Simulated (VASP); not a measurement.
# CaPd (Pm-3m) in VASP: notebook

Runs on CaPd. Level: r2SCAN. Tasks: single point, relaxation of cell and atoms.

Program: VASP 6.6.1. These are calculated values, not measurements. Logs are shortened: lines on timing, memory, paths and dates and some standing lists are left out, and cuts for length are marked.

## Step 1: Starting point

It takes space group Pm-3m (No. 221, cubic). The conventional cell has a = 3.512 Å, b = 3.512 Å, c = 3.512 Å, α = 90.00°, β = 90.00°, γ = 90.00°. Ca (site symmetry m-3m) has 8 Pd at 3.04 Å as nearest neighbours. Around Pd (site symmetry m-3m) lie 8 Ca at 3.04 Å.

The cell comes from a database or a generator and needn't be the stable form of this composition.

## Step 2: Single point, r2SCAN

POSCAR reads:

```
CaPd
1.0
    3.5119461063      0.0000000000      0.0000000000
    0.0000000000      3.5119461063      0.0000000000
    0.0000000000      0.0000000000      3.5119461063
Ca Pd
1 1
Direct
    0.0000000000      0.0000000000      0.0000000000
    0.5000000000      0.5000000000      0.5000000000
```

INCAR.step1 reads:

```
SYSTEM = CaPd
  PREC = Accurate
  ENCUT = 520
  ISMEAR = -1
  SIGMA = 0.2
  LREAL = .False.
  LASPH = .True.
  NELM = 60
  NBANDS = 17
  GGA = PE
  ALGO = Normal
  EDIFF = 1E-4
  LWAVE = .True.
  LCHARG = .False.
```

INCAR.step2 reads:

```
SYSTEM = CaPd
  PREC = Accurate
  ENCUT = 520
  EDIFF = 1E-6
  ISMEAR = -1
  SIGMA = 0.2
  LREAL = .False.
  LASPH = .True.
  NELM = 60
  ALGO = Normal
  ISIF = 2
  LWAVE = .False.
  LCHARG = .False.
  METAGGA = R2SCAN
  LMIXTAU = .True.
  NBANDS = 17
  ISTART = 1
```

KPOINTS reads:

```
regular mesh
0
Gamma
  6 6 6
  0 0 0
```

Potentials or basis: VASP PAW PBE potentials, release 64 (Ca_sv, Pd).

The run is started by

```console
> cat potpaw_PBE.64/Ca_sv/POTCAR potpaw_PBE.64/Pd/POTCAR > POTCAR
> cp INCAR.step1 INCAR
> mpirun -np 1 vasp_std > vasp.out
> cp INCAR.step2 INCAR
> mpirun -np 1 vasp_std > vasp.out
```

OUTCAR:

```text
SYSTEM = CaPd
   PREC = Accurate
   ENCUT = 520
   EDIFF = 1E-6
   ISMEAR = -1
   LREAL = .False.
   LASPH = .True.
   NELM = 60
   ISIF = 2
   METAGGA = R2SCAN
   ISTART = 1

 ion  position               nearest neighbor table
   1  0.000  0.000  0.000-   2 3.04   2 3.04   2 3.04   2 3.04   2 3.04   2 3.04   2 3.04   2 3.04

   2  0.500  0.500  0.500-   1 3.04   1 3.04   1 3.04   1 3.04   1 3.04   1 3.04   1 3.04   1 3.04

  LATTYP: Found a simple cubic cell.
 ALAT       =     3.5119461063

  Lattice vectors:

 A1 = (   3.5119461063,   0.0000000000,   0.0000000000)
 A2 = (   0.0000000000,   3.5119461063,   0.0000000000)
 A3 = (   0.0000000000,   0.0000000000,   3.5119461063)

Analysis of symmetry for initial positions (statically):
=====================================================================
 Subroutine PRICEL returns:
 Original cell was already a primitive cell.

 Routine SETGRP: Setting up the symmetry group for a
 simple cubic supercell.

 Subroutine GETGRP returns: Found 48 space group operations
 (whereof 48 operations were pure point group operations)
 out of a pool of 48 trial point group operations.

The static configuration has the point symmetry O_h .

Analysis of symmetry for dynamics (positions and initial velocities):
=====================================================================
 Subroutine PRICEL returns:
 Original cell was already a primitive cell.

 Routine SETGRP: Setting up the symmetry group for a
 simple cubic supercell.

 Subroutine GETGRP returns: Found 48 space group operations
 (whereof 48 operations were pure point group operations)
 out of a pool of 48 trial point group operations.

The dynamic configuration has the point symmetry O_h .

 Subroutine INISYM returns: Found 48 space group operations
 (whereof 48 operations are pure point group operations),
 and found     1 'primitive' translations

----------------------------------------------------------------------------------------

                                     Primitive cell

  volume of cell :      43.3155

  direct lattice vectors                    reciprocal lattice vectors
     3.511946106  0.000000000  0.000000000     0.284742411  0.000000000  0.000000000
     0.000000000  3.511946106  0.000000000     0.000000000  0.284742411  0.000000000
     0.000000000  0.000000000  3.511946106     0.000000000  0.000000000  0.284742411

  length of vectors
     3.511946106  3.511946106  3.511946106     0.284742411  0.284742411  0.284742411

  position of ions in fractional coordinates (direct lattice)
     0.000000000  0.000000000  0.000000000
     0.500000000  0.500000000  0.500000000

  ion indices of the primitive-cell ions
   primitive index   ion index
                 1           1
                 2           2

----------------------------------------------------------------------------------------

 KPOINTS: regular mesh

Automatic generation of k-mesh.
 Grid dimensions read from file:
 generate k-points for:    6    6    6

 Generating k-lattice:

  Cartesian coordinates                     Fractional coordinates (reciprocal lattice)
     0.047457068  0.000000000  0.000000000     0.166666667  0.000000000  0.000000000
     0.000000000  0.047457068  0.000000000     0.000000000  0.166666667  0.000000000
     0.000000000  0.000000000  0.047457068     0.000000000  0.000000000  0.166666667

  Length of vectors
     0.047457068  0.047457068  0.047457068

  Shift w.r.t. Gamma in fractional coordinates (k-lattice)
     0.000000000  0.000000000  0.000000000

 Subroutine IBZKPT returns following result:
 ===========================================

 Found     20 irreducible k-points:

 Following reciprocal coordinates:
            Coordinates               Weight
  0.000000  0.000000  0.000000      1.000000
  0.166667  0.000000  0.000000      6.000000
  0.333333  0.000000  0.000000      6.000000
  0.500000  0.000000  0.000000      3.000000
  0.166667  0.166667  0.000000     12.000000
  0.333333  0.166667  0.000000     24.000000
[... 12 lines left out ...]
  0.500000  0.500000  0.333333      6.000000
  0.500000  0.500000  0.500000      1.000000
   k-points           NKPTS =     20   k-points in BZ     NKDIM =     20   number of bands    NBANDS=     17
   number of dos      NEDOS =    301   number of ions     NIONS =      2
   total plane-waves  NPLWV =  21952
   dimension x,y,z NGX =    28 NGY =   28 NGZ =   28
   dimension x,y,z NGXF=    56 NGYF=   56 NGZF=   56
   ions per type =               1   1
   NGX,Y,Z   is equivalent  to a cutoff of  13.25, 13.25, 13.25 a.u.
   NGXF,Y,Z  is equivalent  to a cutoff of  26.51, 26.51, 26.51 a.u.
 SYSTEM =  CaPd
   PREC   = accura    normal or accurate (medium, high low for compatibility)
   ISTART =      1    job   : 0-new  1-cont  2-samecut
   ICHARG =      0    charge: 1-file 2-atom 10-const
   ISPIN  =      1    spin polarized calculation?
   LNONCOLLINEAR =      F non collinear calculations
   LSORBIT =      F    spin-orbit coupling
   LASPH  =      T    aspherical Exc in radial PAW
   ENCUT  =  520.0 eV  38.22 Ry    6.18 a.u.   6.53  6.53  6.53*2*pi/ulx,y,z
   NELM   =     60;   NELMIN=  2; NELMDL=  0     # of ELM steps
   EDIFF  = 0.1E-05   stopping-criterion for ELM
   LREAL  =      F    real-space projection
   EDIFFG = 0.1E-04   stopping-criterion for IOM
   NSW    =      0    number of steps for IOM
   IBRION =     -1    ionic relax: 0-MD 1-quasi-New 2-CG
   NFREE  =      0    steps in history (QN), initial steepest desc. (CG)
   ISIF   =      2    stress and relaxation
   ISYM   =      2    0-nonsym 1-usesym 2-fastsym
   POTIM  = 0.5000    time-step for ionic-motion
   TEBEG  =    0.0;   TEEND  =   0.0 temperature during run
   PSTRESS=    0.0 pullay stress
   NELECT =      20.0000    total number of electrons
   NUPDOWN=      -1.0000    fix difference up-down
   EMIN   =  10.00;   EMAX   =-10.00  energy-range for DOS
   EFERMI =   0.00;   METHOD = LEGACY
   ISMEAR =    -1;   SIGMA  =   0.20  broadening in eV -4-tet -1-fermi 0-gaus
   EFERMI_NEDOS =   21; number of points for ismear=-14 and -15
   IALGO  =     38    algorithm
   IMIX   =      4    mixing-type and parameters
     AMIX     =   0.40;   BMIX     =  1.00
     AMIX_MAG =   1.60;   BMIX_MAG =  1.00
  volume/ion in A,a.u.               =      21.66       146.15
  Fermi-wavevector in a.u.,A,eV,Ry     =   1.265330  2.391126 21.783729  1.601059
  Thomas-Fermi vector in A             =   2.398588
   LORBIT       =      0    0 simple, 1 ext, 2 COOP (PROOUT), +10 PAW based schemes
   METAGGA = R2SCAN    functional components
   LHFCALC =     F    Hartree Fock is set to
   AEXX    =    0.0000 exact exchange contribution
   IVDW    =     0    specifies the selected vdW correction
   LEPSILON=     F    determine dielectric tensor
   LRPA    =     F    only Hartree local field effects (RPA)
 non-spin polarized calculation
  energy-cutoff  :      520.00
  volume of cell :       43.32
 maximum number of plane-waves:      1189
 NGX is ok and might be reduce to    28
   NGX = 13   NGY = 13   NGZ = 13

 number of electron      19.9999994 magnetization

 Free energy of the ion-electron system (eV)
  ---------------------------------------------------
  ext. energy  EPLUGINS =         0.00000000
  ---------------------------------------------------
  free energy    TOTEN  =       -31.32292932 eV

  energy without entropy =      -31.21439595  energy(sigma->0) =      -31.26866264

 E-fermi :   5.3652     XC(G=0): -11.1274

 val. band max:        5.1557004129   @ k =   0.5000   0.3333   0.3333
 cond. band min:       5.6296443719   @ k =   0.5000   0.5000   0.0000
 fundamental gap:      0.4739439589
 Fermi energy:         5.3651892169

 k-point     1 :       0.0000    0.0000    0.0000
  band No.  band energies     occupation
      1     -36.9570      2.00000
      2     -17.0195      2.00000
      3     -17.0195      2.00000
      4     -17.0195      2.00000
      5      -0.0102      2.00000
      6       1.8901      2.00000
[... 9 lines left out ...]
     16      13.2110      0.00000
     17      13.2110      0.00000

 k-point     2 :       0.1667    0.0000    0.0000
  band No.  band energies     occupation
      1     -36.9519      2.00000
      2     -17.0828      2.00000
      3     -17.0154      2.00000
      4     -17.0154      2.00000
      5       0.4181      2.00000
      6       1.9885      2.00000
[... 9 lines left out ...]
     16      12.1529      0.00000
     17      14.6590      0.00000

 k-point     3 :       0.3333    0.0000    0.0000
  band No.  band energies     occupation
      1     -36.9417      2.00000
      2     -17.2069      2.00000
      3     -17.0070      2.00000
      4     -17.0070      2.00000
      5       1.4469      2.00000
      6       2.2017      2.00000
[... 9 lines left out ...]
     16      11.8411      0.00000
     17      17.0782      0.00000

 k-point     4 :       0.5000    0.0000    0.0000
  band No.  band energies     occupation
      1     -36.9366      2.00000
      2     -17.2677      2.00000
      3     -17.0028      2.00000
      4     -17.0028      2.00000
      5       1.9728      2.00000
      6       2.3183      2.00000
[... 9 lines left out ...]
     16      12.2233      0.00000
     17      18.4800      0.00000
[... 263 lines left out ...]
      1     -36.9091      2.00000
      2     -17.2128      2.00000
      3     -17.1517      2.00000
      4     -17.1510      2.00000
      5       2.3051      2.00000
      6       2.5260      2.00000
[... 9 lines left out ...]
     16      12.5549      0.00000
     17      12.7713      0.00000

 k-point    19 :       0.5000    0.5000    0.3333
  band No.  band energies     occupation
      1     -36.9044      2.00000
      2     -17.2060      2.00000
      3     -17.2060      2.00000
      4     -17.1458      2.00000
      5       2.3028      2.00000
      6       2.5055      2.00000
[... 9 lines left out ...]
     16      12.7560      0.00000
     17      12.7560      0.00000

 k-point    20 :       0.5000    0.5000    0.5000
  band No.  band energies     occupation
      1     -36.8997      2.00000
      2     -17.2007      2.00000
      3     -17.2007      2.00000
      4     -17.2007      2.00000
      5       2.4349      2.00000
      6       2.4349      2.00000
[... 9 lines left out ...]
     16      13.7644      0.00000
     17      13.7644      0.00000

------------------------ aborting loop because EDIFF is reached ----------------------------------------

  FORCE on cell =-STRESS in cart. coord.  units (eV):
  Direction    XX          YY          ZZ          XY          YZ          ZX
  --------------------------------------------------------------------------------------
  -------------------------------------------------------------------------------------
  Total        0.0866531      0.0866531      0.0866531     -0.0000000     -0.0000000     -0.0000000
  in kB        3.2051723      3.2051723      3.2051723     -0.0000000     -0.0000000     -0.0000000
  external PRESSURE =       3.2051723 kB  Pullay stress =       0.0000000 kB

 VOLUME and BASIS-vectors are now :
 -----------------------------------------------------------------------------
  energy-cutoff  :      520.00
  volume of cell :       43.32
      direct lattice vectors                 reciprocal lattice vectors
     3.511946106  0.000000000  0.000000000     0.284742411  0.000000000  0.000000000
     0.000000000  3.511946106  0.000000000     0.000000000  0.284742411  0.000000000
     0.000000000  0.000000000  3.511946106     0.000000000  0.000000000  0.284742411

 POSITION                                       TOTAL-FORCE (eV/Angst)
 -----------------------------------------------------------------------------------
      0.00000      0.00000      0.00000         0.000000      0.000000      0.000000
      1.75597      1.75597      1.75597         0.000000      0.000000      0.000000
 -----------------------------------------------------------------------------------
    total drift:                                0.000000      0.000000      0.000000

  FREE ENERGIE OF THE ION-ELECTRON SYSTEM (eV)
  ---------------------------------------------------
  free  energy   TOTEN  =       -31.3229293228 eV

  energy  without entropy=      -31.2143959536  energy(sigma->0) =      -31.26866264
```

It took 58 s on 1 thread of Intel Xeon Platinum 8488C (Sapphire Rapids), shared host; peak memory 0.16 GiB.

What came out:

- Free energy: -31.3229 eV
- Pressure: 0.3 GPa
- Band gap on the k mesh: none (metal or under the smearing width)

Caveat: the PAW data sets were made with another functional, which shifts forces and pressure a little.

## Step 3: Single point, r2SCAN

POSCAR is that of step 2.

INCAR.step1 reads:

```
SYSTEM = CaPd
PREC = Accurate ; ENCUT = 520
ISMEAR = -1 ; SIGMA = 0.2
LREAL = .FALSE. ; LASPH = .TRUE.
NELM = 80 ; NBANDS = 17
GGA = PE ; ALGO = Normal
EDIFF = 1E-4 ; LWAVE = .TRUE.
LCHARG = .FALSE.
```

INCAR.step2 reads:

```
SYSTEM = CaPd
PREC = Accurate ; ENCUT = 520
EDIFF = 1E-6 ; ISMEAR = -1
SIGMA = 0.2 ; LREAL = .FALSE.
LASPH = .TRUE. ; NELM = 80
ALGO = Normal ; ISIF = 2
LWAVE = .FALSE. ; LCHARG = .FALSE.
METAGGA = R2SCAN ; LMIXTAU = .TRUE.
NBANDS = 17 ; ISTART = 1
```

KPOINTS reads:

```
Automatic mesh
0
G
  9 9 9
  0 0 0
```

Potentials or basis: VASP PAW PBE potentials, release 64 (Ca_sv, Pd).

The run is started by

```console
> cat potpaw_PBE.64/Ca_sv/POTCAR potpaw_PBE.64/Pd/POTCAR > POTCAR
> cp INCAR.step1 INCAR
> mpirun -np 1 vasp_std > vasp.out
> cp INCAR.step2 INCAR
> mpirun -np 1 vasp_std > vasp.out
```

It took 87 s on 1 thread of Intel Xeon Platinum 8488C (Sapphire Rapids), shared host; peak memory 0.18 GiB.

The run converged. Its results:

```yaml
Free_energy: -31.3427 eV
Pressure: -0.1 GPa
Band_gap_on_the_k_mesh: none (metal or under the smearing width)
```

Levels at points of the mesh, in eV from the Fermi level:
```tsv
k point	band 7	band 8	band 9	band 10	band 11	band 12	band 13	band 14
(0.00, 0.00, 0.00)	-3.55	-2.18	-2.18	-2.18	3.26	3.26	6.05	6.05
```

Caveat: the PAW data sets were made with another functional, which shifts forces and pressure a little.

## Step 4: Relaxation of cell and atoms, r2SCAN

This run uses another cell than the first one, of 21.54 Å³/atom, 0.995 times its volume.

POSCAR reads:

```
CaPd
1.0
    3.5056854800      0.0000000000      0.0000000000
    0.0000000000      3.5056854800      0.0000000000
    0.0000000000      0.0000000000      3.5056854800
Ca Pd
1 1
Direct
    0.0000000000      0.0000000000      0.0000000000
    0.5000000000      0.5000000000      0.5000000000
```

INCAR.step1 reads:

```
PREC = Accurate
ENCUT = 600
ISMEAR = -1
SIGMA = 0.2
LREAL = False
LASPH = True
NELM = 80
GGA = PE
ALGO = Normal
EDIFF = 1E-4
LWAVE = True
LCHARG = False
```

INCAR.step2 reads:

```
PREC = Accurate
ENCUT = 600
EDIFF = 1E-6
ISMEAR = -1
SIGMA = 0.2
LREAL = False
LASPH = True
NELM = 80
ALGO = Normal
ISIF = 3
LWAVE = False
LCHARG = False
METAGGA = R2SCAN
LMIXTAU = True
IBRION = 2
NSW = 60
EDIFFG = -0.01
ISTART = 1
```

KPOINTS reads:

```
Automatic mesh
0
Gamma
  6 6 6
```

The run is started by

```console
> cat potpaw_PBE.64/Ca_sv/POTCAR potpaw_PBE.64/Pd/POTCAR > POTCAR
> cp INCAR.step1 INCAR
> mpirun -np 1 vasp_std > vasp.out
> cp INCAR.step2 INCAR
> mpirun -np 1 vasp_std > vasp.out
```

Run time: 2.3 min. Hardware: 1 thread of Intel Xeon Platinum 8488C (Sapphire Rapids), shared host; peak memory 0.17 GiB.

It converged, with:

```
Free energy                            : -31.3239 eV
Relaxed volume                         : 21.77 Å³/atom
Relaxed cell                           : a = 3.518 Å, b = 3.518 Å, c = 3.518 Å, α = 90.00°, β = 90.00°, γ = 90.00°
Space group after relaxing (to 0.05 Å) : Pm-3m (No. 221)
Energy gained by relaxing              : 0.5 meV/atom
Ionic steps                            : 3
Pressure after relaxing                : 0.0 GPa
Band gap on the k mesh                 : none (metal or under the smearing width)
```

The path:
```
step  energy change (eV)  largest force (eV/Å)  pressure (GPa)  volume (Å³)
   1              0.0000                0.0000            0.69        43.08
   2             -0.0009                0.0000           -0.16        43.67
   3             -0.0009                0.0000            0.01        43.54
```

Final structure:
```
Ca Pd
1.0
     3.51798    0.00000    0.00000
     0.00000    3.51798    0.00000
     0.00000    0.00000    3.51798
Ca Pd
1 1
Direct
  0.00000 0.00000 0.00000
  0.50000 0.50000 0.50000
```

Levels at points of the mesh, in eV from the Fermi level:
| k point | band 6 | band 7 | band 8 | band 9 | band 10 | band 11 | band 12 | band 13 | band 14 |
| --- | --- | --- | --- | --- | --- | --- | --- | --- | --- |
| (0.00, 0.00, 0.00) | -3.45 | -3.45 | -2.09 | -2.09 | -2.09 | 3.31 | 3.31 | 6.08 | 6.08 |
| (0.50, 0.00, 0.00) | -3.03 | -2.35 | -2.35 | -1.95 | -1.52 | -0.37 | 2.59 | 3.78 | 3.78 |
| (0.50, 0.50, 0.00) | -3.44 | -2.61 | -2.61 | -1.46 | 0.26 | 1.50 | 1.50 | 3.68 | 5.54 |
| (0.50, 0.50, 0.50) | -2.92 | -2.92 | -1.43 | -1.43 | 0.53 | 0.53 | 0.53 | 4.79 | 6.71 |

Caveat: the PAW data sets were made with another functional, which shifts forces and pressure a little.

## Step 5: Overview

```csv
task,cell,k mesh,cutoff (eV),gap on the mesh (eV),pressure (GPa)
single point,"Pm-3m, 21.66 Å³/atom",6 × 6 × 6,520,none,0.3
single point,"Pm-3m, 21.66 Å³/atom",9 × 9 × 9,520,none,-0.1
relaxation of cell and atoms,relaxed,6 × 6 × 6,600,none,0.0
```

Alike in all rows: level r2SCAN; potentials or basis VASP PAW PBE potentials, release 64 (Ca_sv, Pd); no spin polarisation; smearing fermi-dirac 0.2 eV.

Caveats: the PAW data sets were made with another functional, which shifts forces and pressure a little.

Total energies depend on the potentials used, so only differences within one code and one set of settings carry meaning.
